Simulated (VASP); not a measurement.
# Tl4In12H4C in VASP: single point with PBE

Aim: the single point of Tl4In12H4C with PBE.

Program: VASP 6.6.1. These are calculated values, not measurements. Logs are shortened: lines on timing, memory, paths and dates and some standing lists are left out, and cuts for length are marked.

## Step 1: The cell of the first run

The cell holds a slab with vacuum, 21 atoms: a = 6.432 Å, b = 10.586 Å, c = 19.824 Å, α = 90.00°, β = 90.00°, γ = 90.00°.

## Step 2: Single point, PBE

The input, INCAR:

```
SYSTEM = Tl4In12H4C
PREC = Accurate
ENCUT = 520
EDIFF = 1E-7
ISMEAR = -1
SIGMA = 0.15
LREAL = Auto
LASPH = .TRUE.
NELM = 100
ALGO = Normal
ISIF = 2
LWAVE = .FALSE.
LCHARG = .FALSE.
GGA = PE
NBANDS = 124
```

The input, KPOINTS:

```
regular mesh
0
G
  2 1 1
  0 0 0
```

The input, POSCAR:

```
Tl4In12H4C
1.0
    6.4321590000      0.0000000000      0.0000000000
    0.0000000000     10.5860240000      0.0000000000
    0.0000000000      0.0000000000     19.8241200000
Tl In C H
4 12 1 4
Direct
    0.0000000000      0.0000000000      0.0504436010
   -0.0001088282      0.0005667850      0.2178003362
    0.5000031871      0.0000000000      0.0504436010
    0.5001120153      0.0004817673      0.2177549369
    0.2499782732      0.7440848424      0.1306035274
    0.0000000000      0.4999988664      0.0504436010
    0.2501026483      0.2561773901      0.1309414995
    0.2494963200      0.7414209528      0.3035443692
    0.0007307033      0.4977978512      0.2216088280
    0.2501026483      0.2585201016      0.3077362324
    0.7498881791      0.7436880929      0.1239954157
    0.5000031871      0.4999988664      0.0504436010
    0.7499503666      0.2560829259      0.1334182804
    0.7526244298      0.7434141468      0.2741761047
    0.4992880307      0.4980434581      0.2215735175
    0.7499503666      0.2581422449      0.3058899966
    0.7257749692      0.7447083060      0.5371739073
    0.7068077764      0.6501874547      0.5158110423
    0.8790516528      0.7810392268      0.5233473163
    0.6051311853      0.8066862497      0.5168249587
    0.7123269185      0.7402118113      0.5921221219
```

Potentials or basis: VASP PAW PBE potentials, release 64 (Tl_d, In_d, C, H).

On the command line:

```console
$ cat potpaw_PBE.64/Tl_d/POTCAR potpaw_PBE.64/In_d/POTCAR potpaw_PBE.64/C/POTCAR potpaw_PBE.64/H/POTCAR > POTCAR
$ mpirun -np 1 vasp_std > vasp.out
```

OUTCAR:

```text
SYSTEM = Tl4In12H4C
   PREC = Accurate
   ENCUT = 520
   EDIFF = 1E-7
   ISMEAR = -1
   LREAL = Auto
   LASPH = .TRUE.
   NELM = 100
   ISIF = 2
   GGA = PE

 ion  position               nearest neighbor table
   1  0.000  0.000  0.050-   3 3.22   3 3.22   2 3.32  11 3.48   5 3.53   7 3.53  13 3.56
   2  1.000  0.001  0.218-   4 3.21   4 3.22   1 3.32  14 3.35  13 3.56   7 3.59   5 3.60   8 3.60
                            16 3.62  10 3.64  11 3.67
   3  0.500  0.000  0.050-   1 3.22   1 3.22   4 3.32  11 3.47   5 3.53   7 3.53  13 3.56
   4  0.500  0.000  0.218-   2 3.21   2 3.22   3 3.32  14 3.36  13 3.56   7 3.59   5 3.60   8 3.61
                            16 3.62  10 3.64  11 3.66
   5  0.250  0.744  0.131-  11 3.22  11 3.22   8 3.43   6 3.43  12 3.43   1 3.53   3 3.53  15 3.55
                             9 3.55   4 3.60   2 3.60
   6  0.000  0.500  0.050-  12 3.22  12 3.22  11 3.37   9 3.39   5 3.43   7 3.43  13 3.46
   7  0.250  0.256  0.131-  13 3.22  13 3.22  12 3.43   6 3.43  10 3.50   9 3.51  15 3.51   3 3.53
                             1 3.53   4 3.59   2 3.59
   8  0.249  0.741  0.304-  14 3.25  14 3.29   5 3.43   9 3.44  15 3.44   2 3.60   4 3.61
   9  0.001  0.498  0.222-  15 3.21  14 3.22  15 3.23   6 3.39  16 3.44   8 3.44  10 3.45  13 3.49
                             7 3.51   5 3.55  11 3.62
  10  0.250  0.259  0.308-  16 3.22  16 3.22   9 3.45  15 3.45   7 3.50   2 3.64   4 3.64
  11  0.750  0.744  0.124-  14 2.98   5 3.22   5 3.22  12 3.37   6 3.37   3 3.47   1 3.48  15 3.62
                             9 3.62   4 3.66   2 3.67
  12  0.500  0.500  0.050-   6 3.22   6 3.22  11 3.37  15 3.39   5 3.43   7 3.43  13 3.46
  13  0.750  0.256  0.133-   7 3.22   7 3.22  16 3.42  12 3.46   6 3.46   9 3.49  15 3.49   3 3.56
                             1 3.56   4 3.56   2 3.56
  14  0.753  0.743  0.274-  11 2.98   9 3.22  15 3.24   8 3.25   8 3.29   2 3.35   4 3.36
  15  0.499  0.498  0.222-   9 3.21   9 3.23  14 3.24  12 3.39  16 3.44   8 3.44  10 3.45  13 3.49
                             7 3.51   5 3.55  11 3.62
  16  0.750  0.258  0.306-  10 3.22  10 3.22  13 3.42   9 3.44  15 3.44   2 3.62   4 3.62
  17  0.726  0.745  0.537-  19 1.09  20 1.09  18 1.09  21 1.09
  18  0.707  0.650  0.516-  17 1.09
  19  0.879  0.781  0.523-  17 1.09
  20  0.605  0.807  0.517-  17 1.09
  21  0.712  0.740  0.592-  17 1.09

  LATTYP: Found a simple orthorhombic cell.
 ALAT       =     6.4321590000
 B/A-ratio  =     1.6457963803
 C/A-ratio  =     3.0820320207

  Lattice vectors:

 A1 = (   6.4321590000,   0.0000000000,   0.0000000000)
 A2 = (   0.0000000000,  10.5860240000,   0.0000000000)
 A3 = (   0.0000000000,   0.0000000000,  19.8241200000)

Analysis of symmetry for initial positions (statically):
=====================================================================
 Subroutine PRICEL returns:
 Original cell was already a primitive cell.

 Routine SETGRP: Setting up the symmetry group for a
 simple orthorhombic supercell.

 Subroutine GETGRP returns: Found  1 space group operations
 (whereof  1 operations were pure point group operations)
 out of a pool of  8 trial point group operations.

The static configuration has the point symmetry C_1 .

Analysis of symmetry for dynamics (positions and initial velocities):
=====================================================================
 Subroutine PRICEL returns:
 Original cell was already a primitive cell.

 Routine SETGRP: Setting up the symmetry group for a
 simple orthorhombic supercell.

 Subroutine GETGRP returns: Found  1 space group operations
 (whereof  1 operations were pure point group operations)
 out of a pool of  8 trial point group operations.

The dynamic configuration has the point symmetry C_1 .

 Subroutine INISYM returns: Found  1 space group operations
 (whereof  1 operations are pure point group operations),
 and found     1 'primitive' translations

----------------------------------------------------------------------------------------

                                     Primitive cell

  volume of cell :    1349.8439

  direct lattice vectors                    reciprocal lattice vectors
     6.432159000  0.000000000  0.000000000     0.155468794  0.000000000  0.000000000
     0.000000000 10.586024000  0.000000000     0.000000000  0.094464173  0.000000000
     0.000000000  0.000000000 19.824120000     0.000000000  0.000000000  0.050443601

  length of vectors
     6.432159000 10.586024000 19.824120000     0.155468794  0.094464173  0.050443601

  position of ions in fractional coordinates (direct lattice)
     0.000000000  0.000000000  0.050443601
     0.999891172  0.000566785  0.217800336
     0.500003187  0.000000000  0.050443601
     0.500112015  0.000481767  0.217754937
     0.249978273  0.744084842  0.130603527
     0.000000000  0.499998866  0.050443601
[... 13 lines left out ...]
     0.605131185  0.806686250  0.516824959
     0.712326918  0.740211811  0.592122122

  ion indices of the primitive-cell ions
   primitive index   ion index
                 1           1
                 2           2
                 3           3
                 4           4
                 5           5
                 6           6
[... 13 lines left out ...]
                20          20
                21          21

----------------------------------------------------------------------------------------

 KPOINTS: regular mesh

Automatic generation of k-mesh.
 Grid dimensions read from file:
 generate k-points for:    2    1    1

 Generating k-lattice:

  Cartesian coordinates                     Fractional coordinates (reciprocal lattice)
     0.077734397  0.000000000  0.000000000     0.500000000  0.000000000  0.000000000
     0.000000000  0.094464173  0.000000000     0.000000000  1.000000000  0.000000000
     0.000000000  0.000000000  0.050443601     0.000000000  0.000000000  1.000000000

  Length of vectors
     0.077734397  0.094464173  0.050443601

  Shift w.r.t. Gamma in fractional coordinates (k-lattice)
     0.000000000  0.000000000  0.000000000

 Subroutine IBZKPT returns following result:
 ===========================================

 Found      2 irreducible k-points:

 Following reciprocal coordinates:
            Coordinates               Weight
  0.000000  0.000000  0.000000      1.000000
  0.500000  0.000000  0.000000      1.000000
   k-points           NKPTS =      2   k-points in BZ     NKDIM =      2   number of bands    NBANDS=    124
   number of dos      NEDOS =    301   number of ions     NIONS =     21
   total plane-waves  NPLWV = 576000
   dimension x,y,z NGX =    48 NGY =   80 NGZ =  150
   dimension x,y,z NGXF=    96 NGYF=  160 NGZF=  300
   ions per type =               4  12   1   4
   NGX,Y,Z   is equivalent  to a cutoff of  12.41, 12.56, 12.58 a.u.
   NGXF,Y,Z  is equivalent  to a cutoff of  24.81, 25.13, 25.16 a.u.
 SYSTEM =  Tl4In12H4C
   PREC   = accura    normal or accurate (medium, high low for compatibility)
   ISTART =      0    job   : 0-new  1-cont  2-samecut
   ICHARG =      2    charge: 1-file 2-atom 10-const
   ISPIN  =      1    spin polarized calculation?
   LNONCOLLINEAR =      F non collinear calculations
   LSORBIT =      F    spin-orbit coupling
   LASPH  =      T    aspherical Exc in radial PAW
   ENCUT  =  520.0 eV  38.22 Ry    6.18 a.u.  11.96 19.68 36.86*2*pi/ulx,y,z
   NELM   =    100;   NELMIN=  2; NELMDL= -5     # of ELM steps
   EDIFF  = 0.1E-06   stopping-criterion for ELM
   LREAL  =      T    real-space projection
   EDIFFG = 0.1E-05   stopping-criterion for IOM
   NSW    =      0    number of steps for IOM
   IBRION =     -1    ionic relax: 0-MD 1-quasi-New 2-CG
   NFREE  =      0    steps in history (QN), initial steepest desc. (CG)
   ISIF   =      2    stress and relaxation
   ISYM   =      2    0-nonsym 1-usesym 2-fastsym
   POTIM  = 0.5000    time-step for ionic-motion
   TEBEG  =    0.0;   TEEND  =   0.0 temperature during run
   PSTRESS=    0.0 pullay stress
   NELECT =     216.0000    total number of electrons
   NUPDOWN=      -1.0000    fix difference up-down
   EMIN   =  10.00;   EMAX   =-10.00  energy-range for DOS
   EFERMI =   0.00;   METHOD = LEGACY
   ISMEAR =    -1;   SIGMA  =   0.15  broadening in eV -4-tet -1-fermi 0-gaus
   EFERMI_NEDOS =   21; number of points for ismear=-14 and -15
   IALGO  =     38    algorithm
   IMIX   =      4    mixing-type and parameters
     AMIX     =   0.40;   BMIX     =  1.00
     AMIX_MAG =   1.60;   BMIX_MAG =  1.00
  volume/ion in A,a.u.               =      64.28       433.77
  Fermi-wavevector in a.u.,A,eV,Ry     =   0.888788  1.679566 10.747844  0.789944
  Thomas-Fermi vector in A             =   2.010264
   LORBIT       =      0    0 simple, 1 ext, 2 COOP (PROOUT), +10 PAW based schemes
   GGA     = PE    functional components
   LHFCALC =     F    Hartree Fock is set to
   AEXX    =    0.0000 exact exchange contribution
   IVDW    =     0    specifies the selected vdW correction
   LEPSILON=     F    determine dielectric tensor
   LRPA    =     F    only Hartree local field effects (RPA)
 non-spin polarized calculation
  energy-cutoff  :      520.00
  volume of cell :     1349.84
 maximum number of plane-waves:     36328
 NGX is ok and might be reduce to    48
   NGX = 23   NGY = 39   NGZ = 73

 number of electron     216.0000076 magnetization

 Free energy of the ion-electron system (eV)
  ---------------------------------------------------
  ext. energy  EPLUGINS =         0.00000000
  ---------------------------------------------------
  free energy    TOTEN  =       -61.61723248 eV

  energy without entropy =      -61.05058323  energy(sigma->0) =      -61.33390785

 E-fermi :  -0.2117     XC(G=0):  -4.5101

 val. band max:       -0.2170252324   @ k =   0.0000   0.0000   0.0000
 cond. band min:       0.0311978173   @ k =   0.0000   0.0000   0.0000
 fundamental gap:      0.2482230497
 Fermi energy:        -0.2117219932

 k-point     1 :       0.0000    0.0000    0.0000
  band No.  band energies     occupation
      1     -15.0189      2.00000
      2     -14.9867      2.00000
      3     -14.9639      2.00000
      4     -14.9206      2.00000
      5     -14.8934      2.00000
      6     -14.8806      2.00000
[... 112 lines left out ...]
    119       1.9185      0.00000
    120       2.0387      0.00000

 k-point     2 :       0.5000    0.0000    0.0000
  band No.  band energies     occupation
      1     -14.9096      2.00000
      2     -14.8647      2.00000
      3     -14.8473      2.00000
      4     -14.8460      2.00000
      5     -14.8446      2.00000
      6     -14.8256      2.00000
[... 112 lines left out ...]
    119       2.2267      0.00000
    120       2.2703      0.00000
 [bands above 120 left out]

------------------------ aborting loop because EDIFF is reached ----------------------------------------

  FORCE on cell =-STRESS in cart. coord.  units (eV):
  Direction    XX          YY          ZZ          XY          YZ          ZX
  --------------------------------------------------------------------------------------
  -------------------------------------------------------------------------------------
  Total      -12.9467876     -5.0066115      3.0691976      0.0072164      0.0016088      0.0349454
  in kB      -15.3669983     -5.9425236      3.6429388      0.0085653      0.0019096      0.0414779
  external PRESSURE =      -5.8888610 kB  Pullay stress =       0.0000000 kB

 VOLUME and BASIS-vectors are now :
 -----------------------------------------------------------------------------
  energy-cutoff  :      520.00
  volume of cell :     1349.84
      direct lattice vectors                 reciprocal lattice vectors
     6.432159000  0.000000000  0.000000000     0.155468794  0.000000000  0.000000000
     0.000000000 10.586024000  0.000000000     0.000000000  0.094464173  0.000000000
     0.000000000  0.000000000 19.824120000     0.000000000  0.000000000  0.050443601

 POSITION                                       TOTAL-FORCE (eV/Angst)
 -----------------------------------------------------------------------------------
      0.00000      0.00000      1.00000         0.005787     -0.036714     -0.364973
      6.43146      0.00600      4.31770         0.041983      0.087891      0.078667
      3.21610      0.00000      1.00000        -0.008077     -0.036354     -0.365255
      3.21680      0.00510      4.31680        -0.041099      0.075434      0.080845
      1.60790      7.87690      2.58910        -0.000663     -0.084127      0.012041
      0.00000      5.29300      1.00000         0.016972      0.034001     -0.053807
[... 13 lines left out ...]
      3.89230      8.53960     10.24560        -0.051148      0.074761     -0.018737
      4.58180      7.83590     11.73830        -0.008853     -0.003801      0.065699
 -----------------------------------------------------------------------------------
    total drift:                                0.015272     -0.013886     -0.033168

  FREE ENERGIE OF THE ION-ELECTRON SYSTEM (eV)
  ---------------------------------------------------
  free  energy   TOTEN  =       -61.6172324772 eV

  energy  without entropy=      -61.0505832294  energy(sigma->0) =      -61.33390785
```

Run time: 9.4 min. Hardware: 1 thread of Intel Xeon Platinum 8488C (Sapphire Rapids), shared host; peak memory 1.2 GiB.

What came out:

```
Free energy            : -61.6172 eV
Largest force          : 0.855 eV/Å
Band gap on the k mesh : zero (bands 108 and 109 overlap by 0.84 eV)
```

Forces in eV/Å, atoms in the order of the input:
```
Tl   0.006 -0.037 -0.365
Tl   0.042  0.088  0.079
Tl  -0.008 -0.036 -0.365
Tl  -0.041  0.075  0.081
In  -0.001 -0.084  0.012
In   0.017  0.034 -0.054
In  -0.002  0.098  0.245
In   0.035 -0.005 -0.024
In   0.041 -0.105 -0.063
In   0.006 -0.003 -0.055
In   0.000 -0.096 -0.469
In  -0.019  0.032 -0.055
In  -0.003  0.111  0.310
In  -0.022  0.007  0.854
In  -0.036 -0.084 -0.063
In  -0.004  0.003 -0.067
C   -0.008 -0.034 -0.027
H   -0.019 -0.096 -0.009
H    0.076  0.062 -0.012
H   -0.051  0.075 -0.019
H   -0.009 -0.004  0.066
```

Caveat: the k points lie up to 0.59 Å⁻¹ apart, too coarse for converged energies and pressures of a metal; there is no dipole correction, which matters where the two faces differ; spin-orbit coupling is left out, which moves the levels of the heavy elements.

The gap in the log of VASP goes by the Fermi energy; the results here count the filled bands.